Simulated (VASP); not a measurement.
# GaMo3 (e600) (Pm-3n) in VASP: single point with PBEsol

Aim: the single point of GaMo3 (e600) with PBEsol.

All numbers are computed with VASP 6.6.1; they aren't measurements. Logs are shortened: lines on timing, memory, paths and dates and some standing lists are left out, and cuts for length are marked.

## 1. The structure

Symmetry: Pm-3n, No. 223, cubic system. Conventional cell: a = 4.912 Å, b = 4.912 Å, c = 4.912 Å, α = 90.00°, β = 90.00°, γ = 90.00°. Around Ga (site symmetry m-3) lie 12 Mo at 2.75 Å. Mo (site symmetry -4m2) has 2 Mo at 2.46 Å and 4 Ga at 2.75 Å as nearest neighbours.

## 2. Single point, PBEsol

The input, INCAR:

```
PREC     = Accurate       # precision mode
ENCUT    = 520            # plane-wave cutoff, eV
EDIFF    = 1E-7           # SCF threshold, eV
ISMEAR   = 0              # smearing method
SIGMA    = 0.1            # smearing width, eV
LREAL    = False          # projectors in reciprocal space
LASPH    = True           # aspherical terms in the spheres
NELM     = 100            # most SCF steps
ALGO     = Fast           # electronic algorithm
ISIF     = 2              # what is computed and relaxed
LWAVE    = False          # write WAVECAR
LCHARG   = False          # write CHGCAR
GGA      = PS             # functional
NBANDS   = 65             # bands
```

The input, KPOINTS:

```
regular mesh
0
Gamma
  8 8 8
```

The input, POSCAR:

```
GaMo3
1.0
    4.9117596246      0.0000000000      0.0000000000
    0.0000000000      4.9117596246      0.0000000000
    0.0000000000      0.0000000000      4.9117596246
Ga Mo
2 6
Direct
    0.0000000000      0.0000000000      0.0000000000
    0.5000000000      0.5000000000      0.5000000000
    0.2500000000      0.0000000000      0.5000000000
    0.5000000000      0.7500000000      0.0000000000
    0.7500000000      0.0000000000      0.5000000000
    0.5000000000      0.2500000000      0.0000000000
    0.0000000000      0.5000000000      0.7500000000
    0.0000000000      0.5000000000      0.2500000000
```

Potentials or basis: VASP PAW PBE potentials, release 64 (Ga_d, Mo_sv).

Run with:

```console
> cat potpaw_PBE.64/Ga_d/POTCAR potpaw_PBE.64/Mo_sv/POTCAR > POTCAR
> mpirun -np 1 vasp_std > vasp.out
```

OUTCAR:

```text
PREC = Accurate
   ENCUT = 520
   EDIFF = 1E-7
   ISMEAR = 0
   LREAL = False
   LASPH = True
   NELM = 100
   ISIF = 2
   GGA = PS

 ion  position               nearest neighbor table
   1  0.000  0.000  0.000-   3 2.75   4 2.75   5 2.75   6 2.75   7 2.75   8 2.75   3 2.75   5 2.75
                             7 2.75   8 2.75   4 2.75   6 2.75
   2  0.500  0.500  0.500-   3 2.75   4 2.75   5 2.75   6 2.75   7 2.75   8 2.75   4 2.75   6 2.75
                             3 2.75   5 2.75   7 2.75   8 2.75
   3  0.250  0.000  0.500-   5 2.46   5 2.46   1 2.75   1 2.75   2 2.75   2 2.75   8 3.01   4 3.01
                             4 3.01   6 3.01   6 3.01   7 3.01   8 3.01   7 3.01
   4  0.500  0.750  0.000-   6 2.46   6 2.46   1 2.75   2 2.75   2 2.75   1 2.75   8 3.01   5 3.01
                             3 3.01   5 3.01   3 3.01   7 3.01   7 3.01   8 3.01
   5  0.750  0.000  0.500-   3 2.46   3 2.46   1 2.75   1 2.75   2 2.75   2 2.75   8 3.01   4 3.01
                             4 3.01   6 3.01   6 3.01   7 3.01   8 3.01   7 3.01
   6  0.500  0.250  0.000-   4 2.46   4 2.46   1 2.75   2 2.75   2 2.75   1 2.75   8 3.01   3 3.01
                             3 3.01   5 3.01   5 3.01   7 3.01   7 3.01   8 3.01
   7  0.000  0.500  0.750-   8 2.46   8 2.46   1 2.75   2 2.75   1 2.75   2 2.75   3 3.01   4 3.01
                             5 3.01   3 3.01   5 3.01   6 3.01   4 3.01   6 3.01
   8  0.000  0.500  0.250-   7 2.46   7 2.46   1 2.75   2 2.75   1 2.75   2 2.75   3 3.01   4 3.01
                             5 3.01   3 3.01   5 3.01   6 3.01   4 3.01   6 3.01

  LATTYP: Found a simple cubic cell.
 ALAT       =     4.9117596246

  Lattice vectors:

 A1 = (   4.9117596246,   0.0000000000,   0.0000000000)
 A2 = (   0.0000000000,   4.9117596246,   0.0000000000)
 A3 = (   0.0000000000,   0.0000000000,   4.9117596246)

Analysis of symmetry for initial positions (statically):
=====================================================================
 Subroutine PRICEL returns:
 Original cell was already a primitive cell.

 Routine SETGRP: Setting up the symmetry group for a
 simple cubic supercell.

 Subroutine GETGRP returns: Found 48 space group operations
 (whereof 24 operations were pure point group operations)
 out of a pool of 48 trial point group operations.

The static configuration has the point symmetry T_h .
 The point group associated with its full space group is O_h .

Analysis of symmetry for dynamics (positions and initial velocities):
=====================================================================
 Subroutine PRICEL returns:
 Original cell was already a primitive cell.

 Routine SETGRP: Setting up the symmetry group for a
 simple cubic supercell.

 Subroutine GETGRP returns: Found 48 space group operations
 (whereof 24 operations were pure point group operations)
 out of a pool of 48 trial point group operations.

The dynamic configuration has the point symmetry T_h .
 The point group associated with its full space group is O_h .

 Subroutine INISYM returns: Found 48 space group operations
 (whereof 24 operations are pure point group operations),
 and found     1 'primitive' translations

----------------------------------------------------------------------------------------

                                     Primitive cell

  volume of cell :     118.4981

  direct lattice vectors                    reciprocal lattice vectors
     4.911759625  0.000000000  0.000000000     0.203593025  0.000000000  0.000000000
     0.000000000  4.911759625  0.000000000     0.000000000  0.203593025  0.000000000
     0.000000000  0.000000000  4.911759625     0.000000000  0.000000000  0.203593025

  length of vectors
     4.911759625  4.911759625  4.911759625     0.203593025  0.203593025  0.203593025

  position of ions in fractional coordinates (direct lattice)
     0.000000000  0.000000000  0.000000000
     0.500000000  0.500000000  0.500000000
     0.250000000  0.000000000  0.500000000
     0.500000000  0.750000000  0.000000000
     0.750000000  0.000000000  0.500000000
     0.500000000  0.250000000  0.000000000
     0.000000000  0.500000000  0.750000000
     0.000000000  0.500000000  0.250000000

  ion indices of the primitive-cell ions
   primitive index   ion index
                 1           1
                 2           2
                 3           3
                 4           4
                 5           5
                 6           6
                 7           7
                 8           8

----------------------------------------------------------------------------------------

 KPOINTS: regular mesh

Automatic generation of k-mesh.
 Grid dimensions read from file:
 generate k-points for:    8    8    8

 Generating k-lattice:

  Cartesian coordinates                     Fractional coordinates (reciprocal lattice)
     0.025449128  0.000000000  0.000000000     0.125000000  0.000000000  0.000000000
     0.000000000  0.025449128  0.000000000     0.000000000  0.125000000  0.000000000
     0.000000000  0.000000000  0.025449128     0.000000000  0.000000000  0.125000000

  Length of vectors
     0.025449128  0.025449128  0.025449128

  Shift w.r.t. Gamma in fractional coordinates (k-lattice)
     0.000000000  0.000000000  0.000000000

 Subroutine IBZKPT returns following result:
 ===========================================

 Found     35 irreducible k-points:

 Following reciprocal coordinates:
            Coordinates               Weight
  0.000000  0.000000  0.000000      1.000000
  0.125000  0.000000  0.000000      6.000000
  0.250000  0.000000  0.000000      6.000000
  0.375000  0.000000  0.000000      6.000000
  0.500000  0.000000  0.000000      3.000000
  0.125000  0.125000  0.000000     12.000000
[... 16 lines left out ...]
  0.375000  0.375000  0.125000     24.000000
  0.500000  0.375000  0.125000     24.000000
 [... further k-points ...]
   k-points           NKPTS =     35   k-points in BZ     NKDIM =     35   number of bands    NBANDS=     65
   number of dos      NEDOS =    301   number of ions     NIONS =      8
   total plane-waves  NPLWV =  64000
   dimension x,y,z NGX =    40 NGY =   40 NGZ =   40
   dimension x,y,z NGXF=    80 NGYF=   80 NGZF=   80
   ions per type =               2   6
   NGX,Y,Z   is equivalent  to a cutoff of  13.54, 13.54, 13.54 a.u.
   NGXF,Y,Z  is equivalent  to a cutoff of  27.08, 27.08, 27.08 a.u.
 SYSTEM =  unknown system
   PREC   = accura    normal or accurate (medium, high low for compatibility)
   ISTART =      0    job   : 0-new  1-cont  2-samecut
   ICHARG =      2    charge: 1-file 2-atom 10-const
   ISPIN  =      1    spin polarized calculation?
   LNONCOLLINEAR =      F non collinear calculations
   LSORBIT =      F    spin-orbit coupling
   LASPH  =      T    aspherical Exc in radial PAW
   ENCUT  =  520.0 eV  38.22 Ry    6.18 a.u.   9.13  9.13  9.13*2*pi/ulx,y,z
   NELM   =    100;   NELMIN=  2; NELMDL= -5     # of ELM steps
   EDIFF  = 0.1E-06   stopping-criterion for ELM
   LREAL  =      F    real-space projection
   EDIFFG = 0.1E-05   stopping-criterion for IOM
   NSW    =      0    number of steps for IOM
   IBRION =     -1    ionic relax: 0-MD 1-quasi-New 2-CG
   NFREE  =      0    steps in history (QN), initial steepest desc. (CG)
   ISIF   =      2    stress and relaxation
   ISYM   =      2    0-nonsym 1-usesym 2-fastsym
   POTIM  = 0.5000    time-step for ionic-motion
   TEBEG  =    0.0;   TEEND  =   0.0 temperature during run
   PSTRESS=    0.0 pullay stress
   NELECT =     110.0000    total number of electrons
   NUPDOWN=      -1.0000    fix difference up-down
   EMIN   =  10.00;   EMAX   =-10.00  energy-range for DOS
   EFERMI =   0.00;   METHOD = LEGACY
   ISMEAR =     0;   SIGMA  =   0.10  broadening in eV -4-tet -1-fermi 0-gaus
   EFERMI_NEDOS =   21; number of points for ismear=-14 and -15
   IALGO  =     68    algorithm
   IMIX   =      4    mixing-type and parameters
     AMIX     =   0.40;   BMIX     =  1.00
     AMIX_MAG =   1.60;   BMIX_MAG =  1.00
  volume/ion in A,a.u.               =      14.81        99.96
  Fermi-wavevector in a.u.,A,eV,Ry     =   1.596989  3.017872 34.699948  2.550374
  Thomas-Fermi vector in A             =   2.694666
   LORBIT       =      0    0 simple, 1 ext, 2 COOP (PROOUT), +10 PAW based schemes
   GGA     = PS    functional components
   LHFCALC =     F    Hartree Fock is set to
   AEXX    =    0.0000 exact exchange contribution
   IVDW    =     0    specifies the selected vdW correction
   LEPSILON=     F    determine dielectric tensor
   LRPA    =     F    only Hartree local field effects (RPA)
 non-spin polarized calculation
 RMM-DIIS sequential band-by-band and
 Gauss-broadening in eV      SIGMA  =   0.10
  energy-cutoff  :      520.00
  volume of cell :      118.50
 maximum number of plane-waves:      3218
 NGX is ok and might be reduce to    40
   NGX = 19   NGY = 19   NGZ = 19

 number of electron     109.9999945 magnetization

 Free energy of the ion-electron system (eV)
  ---------------------------------------------------
  ext. energy  EPLUGINS =         0.00000000
  ---------------------------------------------------
  free energy    TOTEN  =       -78.90867012 eV

  energy without entropy =      -78.89020440  energy(sigma->0) =      -78.89943726

 E-fermi :  11.6799     XC(G=0): -13.4920

 val. band max:       11.6709871634   @ k =   0.2500   0.2500   0.2500
 cond. band min:      11.6808388310   @ k =   0.5000   0.5000   0.0000
 fundamental gap:      0.0098516676
 Fermi energy:        11.6799134765

 k-point     1 :       0.0000    0.0000    0.0000
  band No.  band energies     occupation
      1     -49.3035      2.00000
      2     -49.1941      2.00000
      3     -49.1941      2.00000
      4     -48.8760      2.00000
      5     -48.8760      2.00000
      6     -48.8760      2.00000
[... 57 lines left out ...]
     64      15.1736      0.00000
     65      15.2697      0.00000

 k-point     2 :       0.1250    0.0000    0.0000
  band No.  band energies     occupation
      1     -49.2966      2.00000
      2     -49.1973      2.00000
      3     -49.1852      2.00000
      4     -48.8897      2.00000
      5     -48.8760      2.00000
      6     -48.8760      2.00000
[... 1553 lines left out ...]
     64      14.1824      0.00000
     65      14.2911      0.00000

 [... further k-points ...]

------------------------ aborting loop because EDIFF is reached ----------------------------------------

  FORCE on cell =-STRESS in cart. coord.  units (eV):
  Direction    XX          YY          ZZ          XY          YZ          ZX
  --------------------------------------------------------------------------------------
  -------------------------------------------------------------------------------------
  Total        0.4527341      0.4527341      0.4527341     -0.0000000     -0.0000000      0.0000000
  in kB        6.1212834      6.1212834      6.1212834     -0.0000000     -0.0000000      0.0000000
  external PRESSURE =       6.1212834 kB  Pullay stress =       0.0000000 kB

 VOLUME and BASIS-vectors are now :
 -----------------------------------------------------------------------------
  energy-cutoff  :      520.00
  volume of cell :      118.50
      direct lattice vectors                 reciprocal lattice vectors
     4.911759625  0.000000000  0.000000000     0.203593025  0.000000000  0.000000000
     0.000000000  4.911759625  0.000000000     0.000000000  0.203593025  0.000000000
     0.000000000  0.000000000  4.911759625     0.000000000  0.000000000  0.203593025

 POSITION                                       TOTAL-FORCE (eV/Angst)
 -----------------------------------------------------------------------------------
      0.00000      0.00000      0.00000        -0.000000      0.000000      0.000000
      2.45588      2.45588      2.45588        -0.000000      0.000000      0.000000
      1.22794      0.00000      2.45588         0.000000      0.000000      0.000000
      2.45588      3.68382      0.00000         0.000000      0.000000      0.000000
      3.68382      0.00000      2.45588        -0.000000     -0.000000     -0.000000
      2.45588      1.22794      0.00000        -0.000000     -0.000000     -0.000000
      0.00000      2.45588      3.68382         0.000000      0.000000      0.000000
      0.00000      2.45588      1.22794        -0.000000     -0.000000     -0.000000
 -----------------------------------------------------------------------------------
    total drift:                               -0.000000     -0.000000      0.000000

  FREE ENERGIE OF THE ION-ELECTRON SYSTEM (eV)
  ---------------------------------------------------
  free  energy   TOTEN  =       -78.9086701193 eV

  energy  without entropy=      -78.8902043960  energy(sigma->0) =      -78.89943726
```

Run time: 11 min. Hardware: 1 thread of Intel Xeon Platinum 8259CL at 2.50GHz (Skylake/Cascade Lake), shared host; peak memory 0.37 GiB.

What came out:

```yaml
Free_energy: -78.9087 eV
Pressure: 0.6 GPa
Band_gap_on_the_k_mesh: none (metal or under the smearing width)
```

Levels at points of the mesh, in eV from the Fermi level:
| k point | band 53 | band 54 | band 55 | band 56 | band 57 | band 58 |
| --- | --- | --- | --- | --- | --- | --- |
| (0.00, 0.00, 0.00) | -1.22 | -1.22 | 1.46 | 1.46 | 1.46 | 2.57 |
| (0.50, 0.00, 0.00) | -1.34 | -1.34 | 0.58 | 0.58 | 1.26 | 1.26 |
| (0.50, 0.50, 0.00) | -0.51 | -0.41 | -0.41 | -0.22 | 0.00 | 0.08 |
| (0.50, 0.50, 0.50) | -0.80 | -0.80 | -0.80 | -0.80 | -0.80 | -0.80 |

Caveat: the PAW data sets were made with another functional, which shifts forces and pressure a little.
